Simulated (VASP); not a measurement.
# Rh4CO in VASP: single point with PBEsol

Aim: the single point of Rh4CO with PBEsol.

Everything below comes from runs of VASP 6.6.1. Logs are shortened: lines on timing, memory, paths and dates and some standing lists are left out, and cuts for length are marked.

### 1 The cell of the first run

The cell holds a slab with vacuum, 6 atoms: a = 2.673 Å, b = 2.673 Å, c = 25.820 Å, α = 90.00°, β = 90.00°, γ = 90.00°.

### 2 Single point, PBEsol

INCAR reads:

```
PREC = Accurate
ENCUT = 520
EDIFF = 1E-6
ISMEAR = 0
SIGMA = 0.1
LREAL = F
LASPH = T
NELM = 120
ALGO = Normal
ISIF = 2
LWAVE = F
LCHARG = F
LDIPOL = T
IDIPOL = 3
DIPOL = 0.5 0.5 0.507
GGA = PS
NBANDS = 48
GGA_COMPAT = F
NELMDL = -8
```

KPOINTS reads:

```
regular mesh
0
Gamma
  11 11 1
```

POSCAR reads:

```
Rh4CO
1.0
    2.6728587967      0.0000000000      0.0000000000
    0.0000000000      2.6728587967      0.0000000000
    0.0000000000      0.0000000000     25.8199897408
Rh C O
4 1 1
Direct
    0.5000000000      0.5000000000      0.3292022996
    0.0000000000      0.0000000000      0.4024012668
    0.5000000000      0.5000000000      0.4751994642
    0.0000000000      0.0000000000      0.5502841586
    0.0000000000      0.0000000000      0.6210491290
    0.0000000000      0.0000000000      0.6656249689
```

Potentials or basis: VASP PAW PBE potentials, release 64 (Rh_sv_GW, C, O).

Launch:

```
$ cat potpaw_PBE.64/Rh_sv_GW/POTCAR potpaw_PBE.64/C/POTCAR potpaw_PBE.64/O/POTCAR > POTCAR
$ mpirun -np 1 vasp_std > vasp.out
```

OUTCAR:

```text
PREC = Accurate
   ENCUT = 520
   EDIFF = 1E-6
   ISMEAR = 0
   LREAL = F
   LASPH = T
   NELM = 120
   ISIF = 2
   GGA = PS
   NELMDL = -8

 ion  position               nearest neighbor table
   1  0.500  0.500  0.329-
   2  0.000  0.000  0.402-   3 2.67   3 2.67   3 2.67   3 2.67
   3  0.500  0.500  0.475-   2 2.67   2 2.67   2 2.67   2 2.67
   4  0.000  0.000  0.550-   5 1.83
   5  0.000  0.000  0.621-   6 1.15   4 1.83
   6  0.000  0.000  0.666-   5 1.15

  LATTYP: Found a simple tetragonal cell.
 ALAT       =     2.6728587967
 C/A-ratio  =     9.6600650108

  Lattice vectors:

 A1 = (   2.6728587967,   0.0000000000,   0.0000000000)
 A2 = (   0.0000000000,   2.6728587967,   0.0000000000)
 A3 = (   0.0000000000,   0.0000000000,  25.8199897408)

Analysis of symmetry for initial positions (statically):
=====================================================================
 Subroutine PRICEL returns:
 Original cell was already a primitive cell.

 Routine SETGRP: Setting up the symmetry group for a
 simple tetragonal supercell.

 Subroutine GETGRP returns: Found  8 space group operations
 (whereof  8 operations were pure point group operations)
 out of a pool of 16 trial point group operations.

The static configuration has the point symmetry C_4v.

Analysis of symmetry for dynamics (positions and initial velocities):
=====================================================================
 Subroutine PRICEL returns:
 Original cell was already a primitive cell.

 Routine SETGRP: Setting up the symmetry group for a
 simple tetragonal supercell.

 Subroutine GETGRP returns: Found  8 space group operations
 (whereof  8 operations were pure point group operations)
 out of a pool of 16 trial point group operations.

The dynamic configuration has the point symmetry C_4v.

 Subroutine INISYM returns: Found  8 space group operations
 (whereof  8 operations are pure point group operations),
 and found     1 'primitive' translations

----------------------------------------------------------------------------------------

                                     Primitive cell

  volume of cell :     184.4625

  direct lattice vectors                    reciprocal lattice vectors
     2.672858797  0.000000000  0.000000000     0.374131249  0.000000000  0.000000000
     0.000000000  2.672858797  0.000000000     0.000000000  0.374131249  0.000000000
     0.000000000  0.000000000 25.819989741     0.000000000  0.000000000  0.038729682

  length of vectors
     2.672858797  2.672858797 25.819989741     0.374131249  0.374131249  0.038729682

  position of ions in fractional coordinates (direct lattice)
     0.500000000  0.500000000  0.329202300
     0.000000000  0.000000000  0.402401267
     0.500000000  0.500000000  0.475199464
     0.000000000  0.000000000  0.550284159
     0.000000000  0.000000000  0.621049129
     0.000000000  0.000000000  0.665624969

  ion indices of the primitive-cell ions
   primitive index   ion index
                 1           1
                 2           2
                 3           3
                 4           4
                 5           5
                 6           6

----------------------------------------------------------------------------------------

 KPOINTS: regular mesh

Automatic generation of k-mesh.
 Grid dimensions read from file:
 generate k-points for:   11   11    1

 Generating k-lattice:

  Cartesian coordinates                     Fractional coordinates (reciprocal lattice)
     0.034011932  0.000000000  0.000000000     0.090909091  0.000000000  0.000000000
     0.000000000  0.034011932  0.000000000     0.000000000  0.090909091  0.000000000
     0.000000000  0.000000000  0.038729682     0.000000000  0.000000000  1.000000000

  Length of vectors
     0.034011932  0.034011932  0.038729682

  Shift w.r.t. Gamma in fractional coordinates (k-lattice)
     0.000000000  0.000000000  0.000000000

 Subroutine IBZKPT returns following result:
 ===========================================

 Found     21 irreducible k-points:

 Following reciprocal coordinates:
            Coordinates               Weight
  0.000000  0.000000  0.000000      1.000000
  0.090909  0.000000  0.000000      4.000000
  0.181818  0.000000  0.000000      4.000000
  0.272727  0.000000  0.000000      4.000000
  0.363636  0.000000  0.000000      4.000000
  0.454545  0.000000  0.000000      4.000000
[... 13 lines left out ...]
  0.454545  0.363636  0.000000      8.000000
  0.454545  0.454545  0.000000      4.000000
   k-points           NKPTS =     21   k-points in BZ     NKDIM =     21   number of bands    NBANDS=     48
   number of dos      NEDOS =    301   number of ions     NIONS =      6
   total plane-waves  NPLWV =  76800
   dimension x,y,z NGX =    20 NGY =   20 NGZ =  192
   dimension x,y,z NGXF=    40 NGYF=   40 NGZF=  384
   ions per type =               4   1   1
   NGX,Y,Z   is equivalent  to a cutoff of  12.44, 12.44, 12.36 a.u.
   NGXF,Y,Z  is equivalent  to a cutoff of  24.88, 24.88, 24.72 a.u.
 SYSTEM =  unknown system
   PREC   = accura    normal or accurate (medium, high low for compatibility)
   ISTART =      0    job   : 0-new  1-cont  2-samecut
   ICHARG =      2    charge: 1-file 2-atom 10-const
   ISPIN  =      1    spin polarized calculation?
   LNONCOLLINEAR =      F non collinear calculations
   LSORBIT =      F    spin-orbit coupling
   LASPH  =      T    aspherical Exc in radial PAW
   ENCUT  =  520.0 eV  38.22 Ry    6.18 a.u.   4.97  4.97 48.01*2*pi/ulx,y,z
   NELM   =    120;   NELMIN=  2; NELMDL= -8     # of ELM steps
   EDIFF  = 0.1E-05   stopping-criterion for ELM
   LREAL  =      F    real-space projection
   EDIFFG = 0.1E-04   stopping-criterion for IOM
   NSW    =      0    number of steps for IOM
   IBRION =     -1    ionic relax: 0-MD 1-quasi-New 2-CG
   NFREE  =      0    steps in history (QN), initial steepest desc. (CG)
   ISIF   =      2    stress and relaxation
   ISYM   =      2    0-nonsym 1-usesym 2-fastsym
   POTIM  = 0.5000    time-step for ionic-motion
   TEBEG  =    0.0;   TEEND  =   0.0 temperature during run
   PSTRESS=    0.0 pullay stress
   NELECT =      78.0000    total number of electrons
   NUPDOWN=      -1.0000    fix difference up-down
   EMIN   =  10.00;   EMAX   =-10.00  energy-range for DOS
   EFERMI =   0.00;   METHOD = LEGACY
   ISMEAR =     0;   SIGMA  =   0.10  broadening in eV -4-tet -1-fermi 0-gaus
   EFERMI_NEDOS =   21; number of points for ismear=-14 and -15
   IALGO  =     38    algorithm
   IMIX   =      4    mixing-type and parameters
     AMIX     =   0.40;   BMIX     =  1.00
     AMIX_MAG =   1.60;   BMIX_MAG =  1.00
  volume/ion in A,a.u.               =      30.74       207.47
  Fermi-wavevector in a.u.,A,eV,Ry     =   1.228769  2.322037 20.543081  1.509874
  Thomas-Fermi vector in A             =   2.363682
   LORBIT       =      0    0 simple, 1 ext, 2 COOP (PROOUT), +10 PAW based schemes
   GGA     = PS    functional components
   LHFCALC =     F    Hartree Fock is set to
   AEXX    =    0.0000 exact exchange contribution
   IVDW    =     0    specifies the selected vdW correction
   LEPSILON=     F    determine dielectric tensor
   LRPA    =     F    only Hartree local field effects (RPA)
 non-spin polarized calculation
 Gauss-broadening in eV      SIGMA  =   0.10
  energy-cutoff  :      520.00
  volume of cell :      184.46
 maximum number of plane-waves:      5001
 NGX is ok and might be reduce to    20
   NGX =  9   NGY =  9   NGZ = 97

 dipolmoment           0.000000      0.000000     -0.183107 electrons x Angstroem

 number of electron      77.9999973 magnetization

 dipolmoment           0.000000      0.000000      0.054027 electrons x Angstroem

 Free energy of the ion-electron system (eV)
  ---------------------------------------------------
  ext. energy  EPLUGINS =         0.00000000
  ---------------------------------------------------
  free energy    TOTEN  =       -43.50950933 eV

  energy without entropy =      -43.48253048  energy(sigma->0) =      -43.49601990

 E-fermi :  -0.0168     XC(G=0):  -5.9643

 val. band max:       -0.0420532344   @ k =   0.2727   0.0000   0.0000
 cond. band min:       0.0054506673   @ k =   0.3636   0.3636   0.0000
 fundamental gap:      0.0475039018
 Fermi energy:        -0.0168119648

 k-point     1 :       0.0000    0.0000    0.0000
  band No.  band energies     occupation
      1     -78.8681      2.00000
      2     -78.8040      2.00000
      3     -78.7351      2.00000
      4     -78.1419      2.00000
      5     -47.1523      2.00000
      6     -46.8771      2.00000
[... 40 lines left out ...]
     47       5.1252      0.00000
     48       5.2448      0.00000

 k-point     2 :       0.0909    0.0000    0.0000
  band No.  band energies     occupation
      1     -78.8631      2.00000
      2     -78.8004      2.00000
      3     -78.7338      2.00000
      4     -78.1388      2.00000
      5     -47.1456      2.00000
      6     -46.8781      2.00000
[... 40 lines left out ...]
     47       5.1620      0.00000
     48       5.4381      0.00000

 k-point     3 :       0.1818    0.0000    0.0000
  band No.  band energies     occupation
      1     -78.8496      2.00000
      2     -78.7904      2.00000
      3     -78.7307      2.00000
      4     -78.1305      2.00000
      5     -47.1297      2.00000
      6     -46.8854      2.00000
[... 40 lines left out ...]
     47       5.2575      0.00000
     48       6.0113      0.00000

 k-point     4 :       0.2727    0.0000    0.0000
  band No.  band energies     occupation
      1     -78.8314      2.00000
      2     -78.7764      2.00000
      3     -78.7280      2.00000
      4     -78.1197      2.00000
      5     -47.1176      2.00000
      6     -46.9098      2.00000
[... 805 lines left out ...]
     47       7.4765      0.00000
     48       8.7811      0.00000

 k-point    20 :       0.4545    0.3636    0.0000
  band No.  band energies     occupation
      1     -78.7695      2.00000
      2     -78.7156      2.00000
      3     -78.6997      2.00000
      4     -78.0702      2.00000
      5     -47.0387      2.00000
      6     -46.9843      2.00000
[... 40 lines left out ...]
     47       7.7671      0.00000
     48       8.1923      0.00000

 k-point    21 :       0.4545    0.4545    0.0000
  band No.  band energies     occupation
      1     -78.7632      2.00000
      2     -78.7093      2.00000
      3     -78.6938      2.00000
      4     -78.0640      2.00000
      5     -47.0191      2.00000
      6     -47.0017      2.00000
[... 40 lines left out ...]
     47       8.0642      0.00000
     48       8.1078      0.00000

------------------------ aborting loop because EDIFF is reached ----------------------------------------

 vacuum level on the upper side and lower side of the slab       (xc-potential included)         0.663        -0.676

  FORCE on cell =-STRESS in cart. coord.  units (eV):
  Direction    XX          YY          ZZ          XY          YZ          ZX
  --------------------------------------------------------------------------------------
  -------------------------------------------------------------------------------------
  Total       -1.6733083     -1.6733083     -1.1223492      0.0000000      0.0000000      0.0000000
  in kB      -14.5337759    -14.5337759     -9.7483361      0.0000000      0.0000000      0.0000000
  external PRESSURE =     -12.9386293 kB  Pullay stress =       0.0000000 kB

 VOLUME and BASIS-vectors are now :
 -----------------------------------------------------------------------------
  energy-cutoff  :      520.00
  volume of cell :      184.46
      direct lattice vectors                 reciprocal lattice vectors
     2.672858797  0.000000000  0.000000000     0.374131249  0.000000000  0.000000000
     0.000000000  2.672858797  0.000000000     0.000000000  0.374131249  0.000000000
     0.000000000  0.000000000 25.819989741     0.000000000  0.000000000  0.038729682

 POSITION                                       TOTAL-FORCE (eV/Angst)
 -----------------------------------------------------------------------------------
      1.33643      1.33643      8.50000         0.000000     -0.000000      0.564695
      0.00000      0.00000     10.39000         0.000000      0.000000     -0.555912
      1.33643      1.33643     12.26965        -0.000000     -0.000000     -0.004907
      0.00000      0.00000     14.20833         0.000000     -0.000000     -0.001708
      0.00000      0.00000     16.03548         0.000000     -0.000000     -0.906835
      0.00000      0.00000     17.18643         0.000000     -0.000000      0.904667
 -----------------------------------------------------------------------------------
    total drift:                                0.000000      0.000000     -0.009159

  FREE ENERGIE OF THE ION-ELECTRON SYSTEM (eV)
  ---------------------------------------------------
  free  energy   TOTEN  =       -43.5095093255 eV

  energy  without entropy=      -43.4825304788  energy(sigma->0) =      -43.49601990

 vacuum level on the upper side and lower side of the slab         6.510         5.146
```

Run time: 29 min. Hardware: 1 thread of Intel Xeon Platinum 8375C at 2.90GHz (Ice Lake), shared host; peak memory 0.36 GiB.

Results:

```yaml
Free_energy: -43.5095 eV
Largest_force: 0.907 eV/Å
Band_gap_on_the_k_mesh: zero (bands 39 and 40 overlap by 1.71 eV)
```

Forces on the atoms (eV/Å):
```
Rh   0.000  0.000  0.565
Rh   0.000  0.000 -0.556
Rh   0.000  0.000 -0.005
Rh   0.000  0.000 -0.002
C    0.000  0.000 -0.907
O    0.000  0.000  0.905
```

Levels at points of the mesh, in eV from the Fermi level:
| k point | band 37 | band 38 | band 39 | band 40 | band 41 | band 42 |
| --- | --- | --- | --- | --- | --- | --- |
| (0.00, 0.00, 0.00) | -0.57 | -0.57 | -0.38 | -0.19 | 0.33 | 0.63 |

Caveat: the PAW data sets were made with another functional, which shifts forces and pressure a little.

The gap in the log of VASP goes by the Fermi energy; the results here count the filled bands.